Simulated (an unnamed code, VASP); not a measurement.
## Cross-check of NiSe between VASP and the unnamed code

One calculation is typed for both programs; each brings its own data sets and cutoff. How far apart do they land?

Main program and level: unnamed code; plane waves, with VASP 6.6.1 beside it; single point at PBEsol.

## 1. Starting point

It takes space group P6_3/mmc (No. 194, hexagonal). Conventional cell: a = 3.658 Å, b = 3.658 Å, c = 5.354 Å, α = 90.00°, β = 90.00°, γ = 120.00°. Nearest to Se lie 6 Ni at 2.50 Å. Nearest to Ni lie 6 Se at 2.50 Å and 2 Ni at 2.68 Å. Farther neighbours and most contacts between anions are not listed.

## 2. VASP: single point, PBEsol

With cell and atoms fixed, the geometry can't cause a difference; cores, projectors, grids and the points listed under the comparison can.

Lines of VASP's logs that name or quote its potential files are left out.

INCAR

```
SYSTEM = NiSe
PREC = Accurate
ENCUT = 400
EDIFF = 1E-05
NELM = 100
ISMEAR = 0
SIGMA = 0.05
LREAL = .FALSE.
ALGO = Normal
GGA = PS
NBANDS = 26
ISPIN = 2
MAGMOM = 0 0 1 1
LASPH = .TRUE.
LMAXMIX = 4
LORBIT = 11
LWAVE = .FALSE.
LCHARG = .FALSE.
KPAR = 4
```

POSCAR

```
NiSe
1.0
    3.6580000000      0.0000000000      0.0000000000
   -1.8290000000      3.1679209270      0.0000000000
    0.0000000000      0.0000000000      5.3540000000
Se Ni
2 2
Direct
    0.6666666667      0.3333333333      0.7500000000
    0.3333333333      0.6666666667      0.2500000000
    0.0000000000      0.0000000000      0.5000000000
    0.0000000000      0.0000000000      0.0000000000
```

KPOINTS

```
Automatic mesh
0
Gamma
9 9 4
0 0 0
```

Potentials, in the order of the species: Se and Ni (PBE family, release 64).

Command:

```sh
$ mpirun -np 4 vasp_std
```

Numbers of over 12 decimals in the logs are rounded to 6 here.

The program printed:

```text
[banner, memory and clock lines left out]
running    4 mpi-ranks, on    1 nodes
 distrk:  each k-point on    1 cores,    4 groups
 distr:  one band on    1 cores,    1 groups

 POSCAR found type information on POSCAR SeNi
 POSCAR found :  2 types and       4 ions
|                                                                             |
|               ----> ADVICE to this user running VASP <----                  |
|                                                                             |
|     You enforced a specific xc type in the INCAR file but a different       |
|     [... a line on the potential file left out ...]
|     I HOPE YOU KNOW WHAT YOU ARE DOING!                                     |
|                                                                             |

 LDA part: xc-table for (Slater+PW92), standard interpolation
 POSCAR, INCAR and KPOINTS ok, starting setup
 FFT: planning ... GRIDC
 FFT: planning ... GRID_SOFT
 FFT: planning ... GRID
 WAVECAR not read
 entering main loop
       N       E                     dE             d eps       ncg     rms          rms(c)
DAV:   1     0.186986910965E+03    0.18699E+03   -0.11650E+04  3744   0.111E+03
DAV:   2    -0.739170941378E+01   -0.19438E+03   -0.18023E+03  3850   0.264E+02
DAV:   3    -0.223232507485E+02   -0.14932E+02   -0.14281E+02  4656   0.826E+01
DAV:   4    -0.226509097716E+02   -0.32766E+00   -0.32673E+00  4326   0.122E+01
DAV:   5    -0.226582410296E+02   -0.73313E-02   -0.73305E-02  5120   0.181E+00    0.152E+01
DAV:   6    -0.252296824356E+02   -0.25714E+01   -0.22153E+01  4166   0.835E+01    0.204E+01
DAV:   7    -0.210517318519E+02    0.41780E+01   -0.84462E+00  4470   0.633E+01    0.432E+00
DAV:   8    -0.211146746514E+02   -0.62943E-01   -0.75520E-01  4584   0.711E+00    0.204E+00
DAV:   9    -0.210981919250E+02    0.16483E-01   -0.52413E-02  4878   0.310E+00    0.668E-01
DAV:  10    -0.210971891538E+02    0.10028E-02   -0.32863E-03  5536   0.595E-01    0.332E-01
DAV:  11    -0.210970880745E+02    0.10108E-03   -0.16210E-03  5068   0.428E-01    0.954E-02
DAV:  12    -0.210971596758E+02   -0.71601E-04   -0.25209E-04  5320   0.166E-01    0.345E-02
DAV:  13    -0.210971624913E+02   -0.28155E-05   -0.14332E-05  3002   0.430E-02
   1 F= -.21097162E+02 E0= -.21095151E+02  d E =-.402329E-02  mag=     0.0010
```

OUTCAR, selected parts (step 2):

```text
ion  position               nearest neighbor table
   1  0.667  0.333  0.750-   3 2.50   4 2.50   3 2.50   4 2.50   3 2.50   4 2.50
   2  0.333  0.667  0.250-   3 2.50   4 2.50   3 2.50   4 2.50   3 2.50   4 2.50
   3  0.000  0.000  0.500-   1 2.50   2 2.50   2 2.50   1 2.50   1 2.50   2 2.50   4 2.68   4 2.68

  LATTYP: Found a hexagonal cell.
 ALAT       =     3.6580000000
 C/A-ratio  =     1.4636413341

 Subroutine GETGRP returns: Found 24 space group operations
 (whereof 12 operations were pure point group operations)

The static configuration has the point symmetry D_3d.
 The point group associated with its full space group is D_6h.

 Found     36 irreducible k-points:

   k-points           NKPTS =     36   k-points in BZ     NKDIM =     36   number of bands    NBANDS=     26

   dimension x,y,z NGX =    24 NGY =   24 NGZ =   36
   dimension x,y,z NGXF=    48 NGYF=   48 NGZF=   72

   ENCUT  =  400.0 eV  29.40 Ry    5.42 a.u.   5.97  5.97  8.73*2*pi/ulx,y,z

   NELECT =      32.0000    total number of electrons

 k-points in reciprocal lattice and weights: Automatic mesh
   0.00000000  0.00000000  0.00000000       0.003
   0.11111111  0.00000000  0.00000000       0.019
   0.22222222  0.00000000  0.00000000       0.019
   0.33333333  0.00000000  0.00000000       0.019
   0.44444444  0.00000000  0.00000000       0.019
   0.11111111  0.11111111  0.00000000       0.019
   0.22222222  0.11111111  0.00000000       0.037
   0.33333333  0.11111111  0.00000000       0.037
   0.44444444  0.11111111  0.00000000       0.019
[...]
0.33333333  0.22222222  0.50000000       0.037
   0.33333333  0.33333333  0.50000000       0.006

 average (electrostatic) potential at core
       1 -51.9057       2 -51.9057       3 -83.9375       4 -83.9375

 E-fermi :   7.1820

 spin component 1
 k-point     1 :       0.0000    0.0000    0.0000
  band No.  band energies     occupation
    ...
     12       5.8817      1.00000
     13       5.9218      1.00000
     14       5.9218      1.00000
     15       6.9244      1.00000
     16       7.1805      0.51792
     17       8.7020      0.00000
     18       8.7020      0.00000
     19      10.1161      0.00000
     20      10.4554      0.00000
     21      13.5491      0.00000
    ...

 k-point     2 :       0.1111    0.0000    0.0000
  band No.  band energies     occupation
    ...
     11       5.6316      1.00000
     12       5.8488      1.00000
     13       5.8805      1.00000
     14       6.0004      1.00000
     15       6.8905      1.00000
     16       7.4698      0.00000
     17       8.0157      0.00000
     18       8.6463      0.00000
     19      11.0109      0.00000
     20      11.3932      0.00000
    ...

 k-point     3 :       0.2222    0.0000    0.0000
  band No.  band energies     occupation
    ...
     12       5.7997      1.00000
     13       5.8796      1.00000
     14       5.9379      1.00000
     15       6.7573      1.00000
     16       7.1382      0.89270
     17       7.8728      0.00000
     18       8.6650      0.00000
     19      11.5361      0.00000
     20      12.5207      0.00000
     21      13.1969      0.00000
    ...

 k-point     4 :       0.3333    0.0000    0.0000
  band No.  band energies     occupation
    ...
     12       5.7047      1.00000
     13       5.7496      1.00000
     14       5.8866      1.00000
     15       6.4285      1.00000
     16       6.5231      1.00000
     17       7.9185      0.00000
     18       8.8094      0.00000
     19      11.3238      0.00000
     20      12.2251      0.00000
     21      12.2604      0.00000
    ...

 k-point     5 :       0.4444    0.0000    0.0000
  band No.  band energies     occupation
    ...
     12       5.5236      1.00000
     13       5.6885      1.00000
     14       5.9007      1.00000
     15       6.0178      1.00000
     16       6.2915      1.00000
     17       7.7971      0.00000
     18       8.9242      0.00000
     19      11.2972      0.00000
     20      11.6129      0.00000
     21      12.0811      0.00000
    ...

 k-point     6 :       0.1111    0.1111    0.0000
  band No.  band energies     occupation
    ...
     11       5.5475      1.00000
     12       5.8156      1.00000
     13       5.8764      1.00000
     14       6.0187      1.00000
     15       6.8181      1.00000
     16       7.7207      0.00000
     17       7.7817      0.00000
     18       8.1345      0.00000
     19      12.0920      0.00000
     20      12.4542      0.00000
    ...

  Total       -1.9032588     -1.9032588     -3.3310492      0.0000000      0.0000000      0.0000000
  in kB      -49.1487000    -49.1487000    -86.0191672      0.0000000      0.0000000      0.0000000
  external PRESSURE =     -61.4388557 kB  Pullay stress =       0.0000000 kB

  energy-cutoff  :      400.00
  volume of cell :       62.04
      direct lattice vectors                 reciprocal lattice vectors
     3.658000000  0.000000000  0.000000000     0.273373428  0.157832222  0.000000000
    -1.829000000  3.167920927  0.000000000     0.000000000  0.315664445  0.000000000
     0.000000000  0.000000000  5.354000000     0.000000000  0.000000000  0.186776242

 POSITION                                       TOTAL-FORCE (eV/Angst)
 -----------------------------------------------------------------------------------
      1.82900      1.05597      4.01550         0.000000      0.000000      0.000000
     -0.00000      2.11195      1.33850        -0.000000     -0.000000      0.000000
      0.00000      0.00000      2.67700        -0.000000     -0.000000      0.000000
      0.00000      0.00000      0.00000        -0.000000     -0.000000      0.000000
 -----------------------------------------------------------------------------------
    total drift:                               -0.000000      0.000000     -0.000000

  FREE ENERGIE OF THE ION-ELECTRON SYSTEM (eV)
  ---------------------------------------------------
  free  energy   TOTEN  =       -21.0971624913 eV

  energy  without entropy=      -21.0931391975  energy(sigma->0) =      -21.09515084

 total charge
# of ion       s       p       d       tot
------------------------------------------
    1        1.478   2.232   0.078   3.787
    2        1.478   2.232   0.078   3.787
    3        0.387   0.416   8.429   9.232
    4        0.387   0.416   8.429   9.232
--------------------------------------------------
tot          3.730   5.296  17.013  26.039

 magnetization (x)
# of ion       s       p       d       tot
------------------------------------------
    1       -0.000  -0.000  -0.000  -0.000
    2       -0.000  -0.000  -0.000  -0.000
    3       -0.000  -0.000  -0.001  -0.001
    4       -0.000  -0.000  -0.001  -0.001
--------------------------------------------------
tot         -0.000  -0.000  -0.002  -0.002

[... 6 further parts left out ...]
```

The run ends at a pressure of -6.14 GPa.

## 3. The unnamed code: single point, PBEsol

The unnamed code runs on its default PAW (the set named soft_2) files.

The same cell, functional, mesh and smearing now go to the unnamed code, which takes its cutoff from its data sets.

input.yaml

```yaml
crystal:
  lattice:
    - [3.658, 0.0, 0.0]
    - [-1.829, 3.167920927, 0.0]
    - [0.0, 0.0, 5.354]
  atoms:
    - { symbol: Se, position: [0.6666666667, 0.3333333333, 0.75] }
    - { symbol: Se, position: [0.3333333333, 0.6666666667, 0.25] }
    - { symbol: Ni, position: [0.0, 0.0, 0.5], spin: 1.0 }
    - { symbol: Ni, position: [0.0, 0.0, 0.0], spin: 1.0 }
hamiltonian:
  xc: pbesol
  pseudopotentials: { kind: paw }
magnetization:
  spin_polarized: true
kpoints:
  mp_grid: { grid: [9, 9, 4] }
scf:
  occupations: { method: gaussian, width: 0.05 }
  n_extra_bands: 8
output:
  forces: true
  stress: true
  eigenvalues: true
  write_density: true
  write_potential: true
  elf: true
  volumetric_format: npy
```

Command:

```sh
$ dft run input.yaml --threads 2 --pin off --max-ram 4608MiB --backend cpu --events-out ev --progress --plain --runs-dir out
```

The program printed:

```text
scf.n_extra_bands = 8 over 34 filled bands (N_el = 68.0): the run solves 42 bands
Engine: dft, aarch64-unknown-linux-gnu
Pseudopotentials: kind: paw
Pseudopotential: Se, paw, valence charge 16, recommended cutoff 420 eV (normal), Se.paw
Pseudopotential: Ni, paw, valence charge 18, recommended cutoff 420 eV (normal), Ni.paw
Functional definition: PBEsol
  exchange = pbesol_x
  correlation = pbesol_c
Crystal: 4 atoms, lattice volume = 62.044 Å³
Basis set: ecut = 420 eV, 1193 PW (Γ), exchange–correlation on 50×50×72 points (8 copies of the dense FFT grid, shifted against one another)
Bands: 42, of which v1, the nominal top of the filled ones, is band 34 counted from 1 (33 counted from 0)
Symmetry: 24 space group operations
Space group: P63/mmc (ITA 194), of the structure as read, at distance tolerance 4.0e-5 Å
Magnetic group: BNS 194.263 (UNI 1493), of the structure as read, at distance tolerance 4.0e-5 Å
k-points: 36 of 324
Non-local potential: Se, projectors of the file, l = 0: 2, l = 1: 2, l = 2: 3, l = 3: 1
Non-local potential: Ni, projectors of the file, l = 0: 3, l = 1: 2, l = 2: 3, l = 3: 1
PAW form: soft (Blöchl's): semilocal exchange-correlation on the pseudo side does not see the compensation charge
PAW frozen core: Se, regenerated for the run's functional, and the local potential with it (the file was generated under x = pbe(κ = 0.804, μ = 0.219515), c = pbe(β = 0.066725))
PAW frozen core: Ni, regenerated for the run's functional, and the local potential with it (the file was generated under x = pbe(κ = 0.804, μ = 0.219515), c = pbe(β = 0.066725))
PAW one-centre angular grid: Se, 590 points (default); XC on 64 Gauss nodes
PAW one-centre angular grid: Ni, 590 points (default); XC on 64 Gauss nodes
Initial density: superposition of atomic densities (chi_scale 0.1, normalization cell)
Starting moments: Σ|m| = 2 μB on 2 of 4 sites
Initial wavefunctions: pseudopotential atomic-orbital guess
Functional: x = pbesol(κ = 0.804, μ = 0.123457), c = pbesol(β = 0.046)
iter 1 solved again at ethr=1.24e-3 eV; its pass at ethr=3.10e-3 eV (dr2=8.42e-1 eV) is discarded
SCF iter   1: F=—  HF=-22455.763846 eV  |F-HF|=—  |Δ(HF+E_count)|=         —  Δρ=8.28e-2 (↑5.46e-2 ↓8.28e-2)  dr2=8.45e-1  dr2_m=2.50e0  M=0.355 μB ∫|m|=0.411 μB  β_m=0.30  ethr=1.24e-3  ⟨swp⟩=1.2  Hψ=13753  notcnv=0
Mixer restart at iter 1: flushing history
preconditioner: auto → Kerker (q_TF=auto, 2.770 Å⁻¹)  [metal: Δε(μ)=0.007 eV  Ē_g=8.914 eV  σ=0.050 eV  W_gap=0.07  n_scr=22 (ndim 8)  ℏωp=26.7 eV  f_vac=0.000  D(μ)=3.90/eV (n_scr^D=34)]
spin=Collinear: Kerker preconditioning applied to the charge; magnetization (m = ρ↑ − ρ↓) channel mixes plain (no charge-response kernel on spin).
SCF iter   2: F=—  HF=-22457.255439 eV  |F-HF|=—  |Δ(HF+E_count)|=    1.49e0  Δρ=6.92e-2 (↑4.02e-2 ↓6.92e-2)  dr2=9.02e-1  dr2_m=1.59e0  M=0.223 μB ∫|m|=0.278 μB  β_m=0.54  ethr=1.24e-3  ⟨swp⟩=2.0  Hψ=3761  notcnv=0
SCF iter   3: F=—  HF=-22459.544788 eV  |F-HF|=—  |Δ(HF+E_count)|=    2.29e0  Δρ=1.30e-2 (↑1.30e-2 ↓1.11e-2)  dr2=1.55e-1  dr2_m=1.42e-3  M=0.018 μB ∫|m|=0.026 μB  β_m=0.60  ethr=1.24e-3  ⟨swp⟩=3.0  Hψ=6536  notcnv=0  defer=102
SCF iter   4: F=—  HF=-22459.477280 eV  |F-HF|=—  |Δ(HF+E_count)|=   6.75e-2  Δρ=9.82e-3 (↑9.16e-3 ↓9.82e-3)  dr2=2.72e-1  dr2_m=2.89e-4  M=0.010 μB ∫|m|=0.015 μB  β_m=0.53  ethr=2.27e-4  ⟨swp⟩=2.9  Hψ=6642  notcnv=0  defer=203
SCF iter   5: F=—  HF=-22459.434738 eV  |F-HF|=—  |Δ(HF+E_count)|=   4.25e-2  Δρ=5.75e-3 (↑5.75e-3 ↓2.73e-3)  dr2=2.09e-2  dr2_m=4.31e-3  M=0.018 μB ∫|m|=0.021 μB  β_m=0.77  ethr=2.27e-4  ⟨swp⟩=2.1  Hψ=4033  notcnv=0  defer=203
SCF iter   6: F=—  HF=-22459.428224 eV  |F-HF|=—  |Δ(HF+E_count)|=   6.51e-3  Δρ=6.79e-3 (↑3.43e-3 ↓6.79e-3)  dr2=4.15e-2  dr2_m=1.83e-3  M=-0.016 μB ∫|m|=0.016 μB  β_m=0.88  ethr=3.07e-5  ⟨swp⟩=2.0  Hψ=4633  notcnv=0  defer=202
SCF iter   7: F=—  HF=-22459.432500 eV  |F-HF|=—  |Δ(HF+E_count)|=   4.28e-3  Δρ=1.26e-3 (↑1.26e-3 ↓4.06e-4)  dr2=1.22e-3  dr2_m=1.54e-4  M=-0.006 μB ∫|m|=0.006 μB  β_m=0.94  ethr=3.07e-5  ⟨swp⟩=2.0  Hψ=4715  notcnv=0  defer=202
SCF iter   8: F=—  HF=-22459.432543 eV  |F-HF|=—  |Δ(HF+E_count)|=   4.30e-5  Δρ=6.26e-4 (↑6.26e-4 ↓4.12e-4)  dr2=5.85e-4  dr2_m=7.76e-6  M=-0.002 μB ∫|m|=0.002 μB  β_m=0.92  ethr=1.80e-6  ⟨swp⟩=2.0  Hψ=3869  notcnv=0  defer=202
SCF iter   9: F=—  HF=-22459.432503 eV  |F-HF|=—  |Δ(HF+E_count)|=   3.96e-5  Δρ=7.72e-5 (↑6.47e-5 ↓7.72e-5)  dr2=1.46e-5  dr2_m=1.06e-7  M=0.000 μB ∫|m|=0.000 μB  β_m=0.89  ethr=8.61e-7  ⟨swp⟩=2.0  Hψ=4882  notcnv=0  defer=202
SCF iter  10: F=—  HF=-22459.432503 eV  |F-HF|=—  |Δ(HF+E_count)|=   4.75e-8  Δρ=2.88e-5 (↑2.88e-5 ↓2.24e-5)  dr2=1.28e-6  dr2_m=2.15e-8  M=0.000 μB ∫|m|=0.000 μB  β_m=0.94  ethr=2.14e-8  ⟨swp⟩=2.0  Hψ=4908  notcnv=0  defer=202
SCF iter  11: F=—  HF=-22459.432503 eV  |F-HF|=—  |Δ(HF+E_count)|=   2.35e-7  Δρ=4.06e-6 (↑4.06e-6 ↓3.47e-6)  dr2=2.80e-8  dr2_m=1.10e-9  M=0.000 μB ∫|m|=0.000 μB  β_m=0.97  ethr=1.88e-9  ⟨swp⟩=2.0  Hψ=4207  notcnv=0  defer=202
SCF iter  12: F=—  HF=-22459.432504 eV  |F-HF|=—  |Δ(HF+E_count)|=   5.54e-9  Δρ=1.32e-6 (↑1.14e-6 ↓1.32e-6)  dr2=2.40e-9  dr2_m=1.27e-10  M=0.000 μB ∫|m|=0.000 μB  β_m=0.98  ethr=4.12e-11  ⟨swp⟩=2.3  Hψ=4768  notcnv=0  defer=202
SCF iter  13: F=-22459.432503 eV  HF=-22459.432504 eV  |F-HF|=4.07e-9  |Δ(HF+E_count)|=  8.55e-10  Δρ=1.54e-6 (↑1.47e-6 ↓1.54e-6)  dr2=4.16e-9  dr2_m=1.15e-12  M=-0.000 μB ∫|m|=0.000 μB  ethr=3.54e-12  ⟨swp⟩=9.4  Hψ=18779  notcnv=0
SCF 1 converged in 13 iterations: F = -22459.432503 eV  dr2 = 4.16e-9
  greatest PAW one-centre occupation: 1.001 electrons in one spin orbital (limit 2), on the Ni atom at site 3 (counted from 0), in its partial waves of l = 1
WARN: the starting moments were not kept: the SCF closed with an absolute magnetisation of 1.9e-6 μB, where they sum to 2 μB in size (2 sites). That is at most 0.1 of that sum. Measured as dr2_m measures the in/out step, that magnetisation stands 3.2e-12 eV from none, at or under the dr2_threshold of 1.0e-7 eV: it is no larger than a step whose dr2_m would equal this threshold. The system may hold no moment; this SCF [...]
SCF converged after 13 iterations
Magnetization: -0.0000 μB (34.0000 up, 34.0000 down)
Absolute magnetization: 0.0000 μB (∫|ρ↑−ρ↓|, with the PAW one-centre terms)
Spin contamination: 0.0000 ħ² per cell (⟨S²⟩ above its minimum at these occupations)
Per-site moments (μB) at R_I (Å): [(-1.0118270278760429e-7, 1.031407), (-1.0118270242000647e-7, 1.031407), (-7.828760563399115e-7, 1.031407), (-7.828760562302246e-7, 1.031407)]
Free energy (F): -22459.432503 eV
Harris-Foulkes:  -22459.432504 eV  (|F-HF|=4.07e-9)
Internal energy: -22459.428474 eV  (E = F + TS)
E sigma→0 (E₀):  -22459.430489 eV
Entropy (-TS):   -0.004030 eV (-1.007 meV/atom)
Fermi energy:    13.957708 eV
--- Per-component energies (eV) ---
  E_band       = -1329.966923
  E_kinetic    = 803.984343
  E_local      = -12131.360220  (includes V_loc(G=0)·N_el)
  E_nonlocal   = 105.503413
  E_hartree    = 5470.974112
  E_xc         = -374.011623
  E_vxc        = -412.862457  (∫ρ·V_xc dr)
  E_paw        = -6939.750720  (= ΣΔE_a)
  E_vpaw       = -637.187039  (= ΣTr[D̂ρ^β])
  E_aug_tail   = -0.000204  (compensation charges beyond the density's cutoff)
  E_ewald      = -9397.179053
  E_core_change = 2.411479  (= ΣΔE_core)
  E_smearing   = -0.004030  (= −TS)
  E_closure    = 0.000000  (closes the sum)
  Σ components = -22459.432503   (vs F -22459.432503, Δ=0.00e0)
--- Forces (eV/Å), atoms counted from 1 ---
  atom   1  Se     0.00000000     0.00000000     0.00000000
  atom   2  Se     0.00000000    -0.00000000    -0.00000000
  atom   3  Ni     0.00000000     0.00000000     0.00000000
  atom   4  Ni     0.00000000     0.00000000    -0.00000000
  max |Σ_I F_I| component: 1.39e-17 eV/Å
--- Stress (GPa, compression-positive) ---
       -4.995202      -0.000000      -0.000000
        0.000000      -4.995202      -0.000000
       -0.000000      -0.000000      -8.684965
  P = ⅓ Tr σ = -6.2251 GPa (-62.251 kbar)
--- Band table (eV; the first three rows and the last of 72) ---
  k-point 0 ↑: bands = [... 30 lower, 12.6718, 12.6718, 13.7090, 13.9333, 15.4798, 15.4798, 16.8691, 17.1895, ... 4 higher]
  k-point 1 ↑: bands = [... 30 lower, 12.7063, 13.2518, 13.6511, 13.6511, 15.2878, 15.2878, 17.4604, 18.2471, ... 4 higher]
  k-point 2 ↑: bands = [... 30 lower, 12.4872, 12.4872, 14.6638, 14.6638, 14.6638, 14.6638, 18.5310, 18.5310, ... 4 higher]
  k-point 35 ↓: bands = [... 30 lower, 12.6054, 12.6054, 12.8050, 12.8050, 15.4991, 15.4991, 19.4204, 19.4204, ... 4 higher]
```

Elapsed: 18 s, on 2 threads of Arm Neoverse N1, shared host; peak memory 0.46 GiB; 34 s of CPU time.

The column dr2 measures how far the density is from self-consistency, as an energy; F and HF (Harris–Foulkes) agree once it is small.

The run ends at a pressure of -6.23 GPa.

## 4. Side by side

Known differences besides the potentials themselves: the data sets hold 68 valence electrons in the unnamed code (default PAW (the set named soft_2) files) and 32 in VASP; the cutoff is 420 eV in the unnamed code and 400 eV in VASP; the unnamed code makes its cores anew for this functional, VASP keeps those of its PBE data sets. Total energies have different zeros and are not compared.

Compared:

```
      quantity  unnamed  VASP  difference
pressure (GPa)   -6.23  -6.14       -0.08
```

The unnamed code's pressure holds a Pulay correction of 0.03 GPa; VASP's holds none.

## 5. Outcome

| Property | Result |
| --- | --- |
| difference in pressure (single point, PBEsol) | -0.081 GPa |

In words: The difference in pressure is -0.081 GPa (single point, PBEsol), within the 1 GPa picked in this series as the mark of a large difference. Such differences can come from data sets, numerical settings and the points named under the comparisons, not from the functional's error against experiment.

[Lines on the potential files, build, host, timing and source positions are cut from VASP's logs without a mark.]

[Logs are printed without paths, hosts, clocks, repeated set-up lines and the standing remarks that a program may print on its own settings, such as how far it seeks lower states.]

[Hosts, paths, dates, database ids (printed as entryN), source tags and the programs' standing remarks are cut or masked in the printed files.]
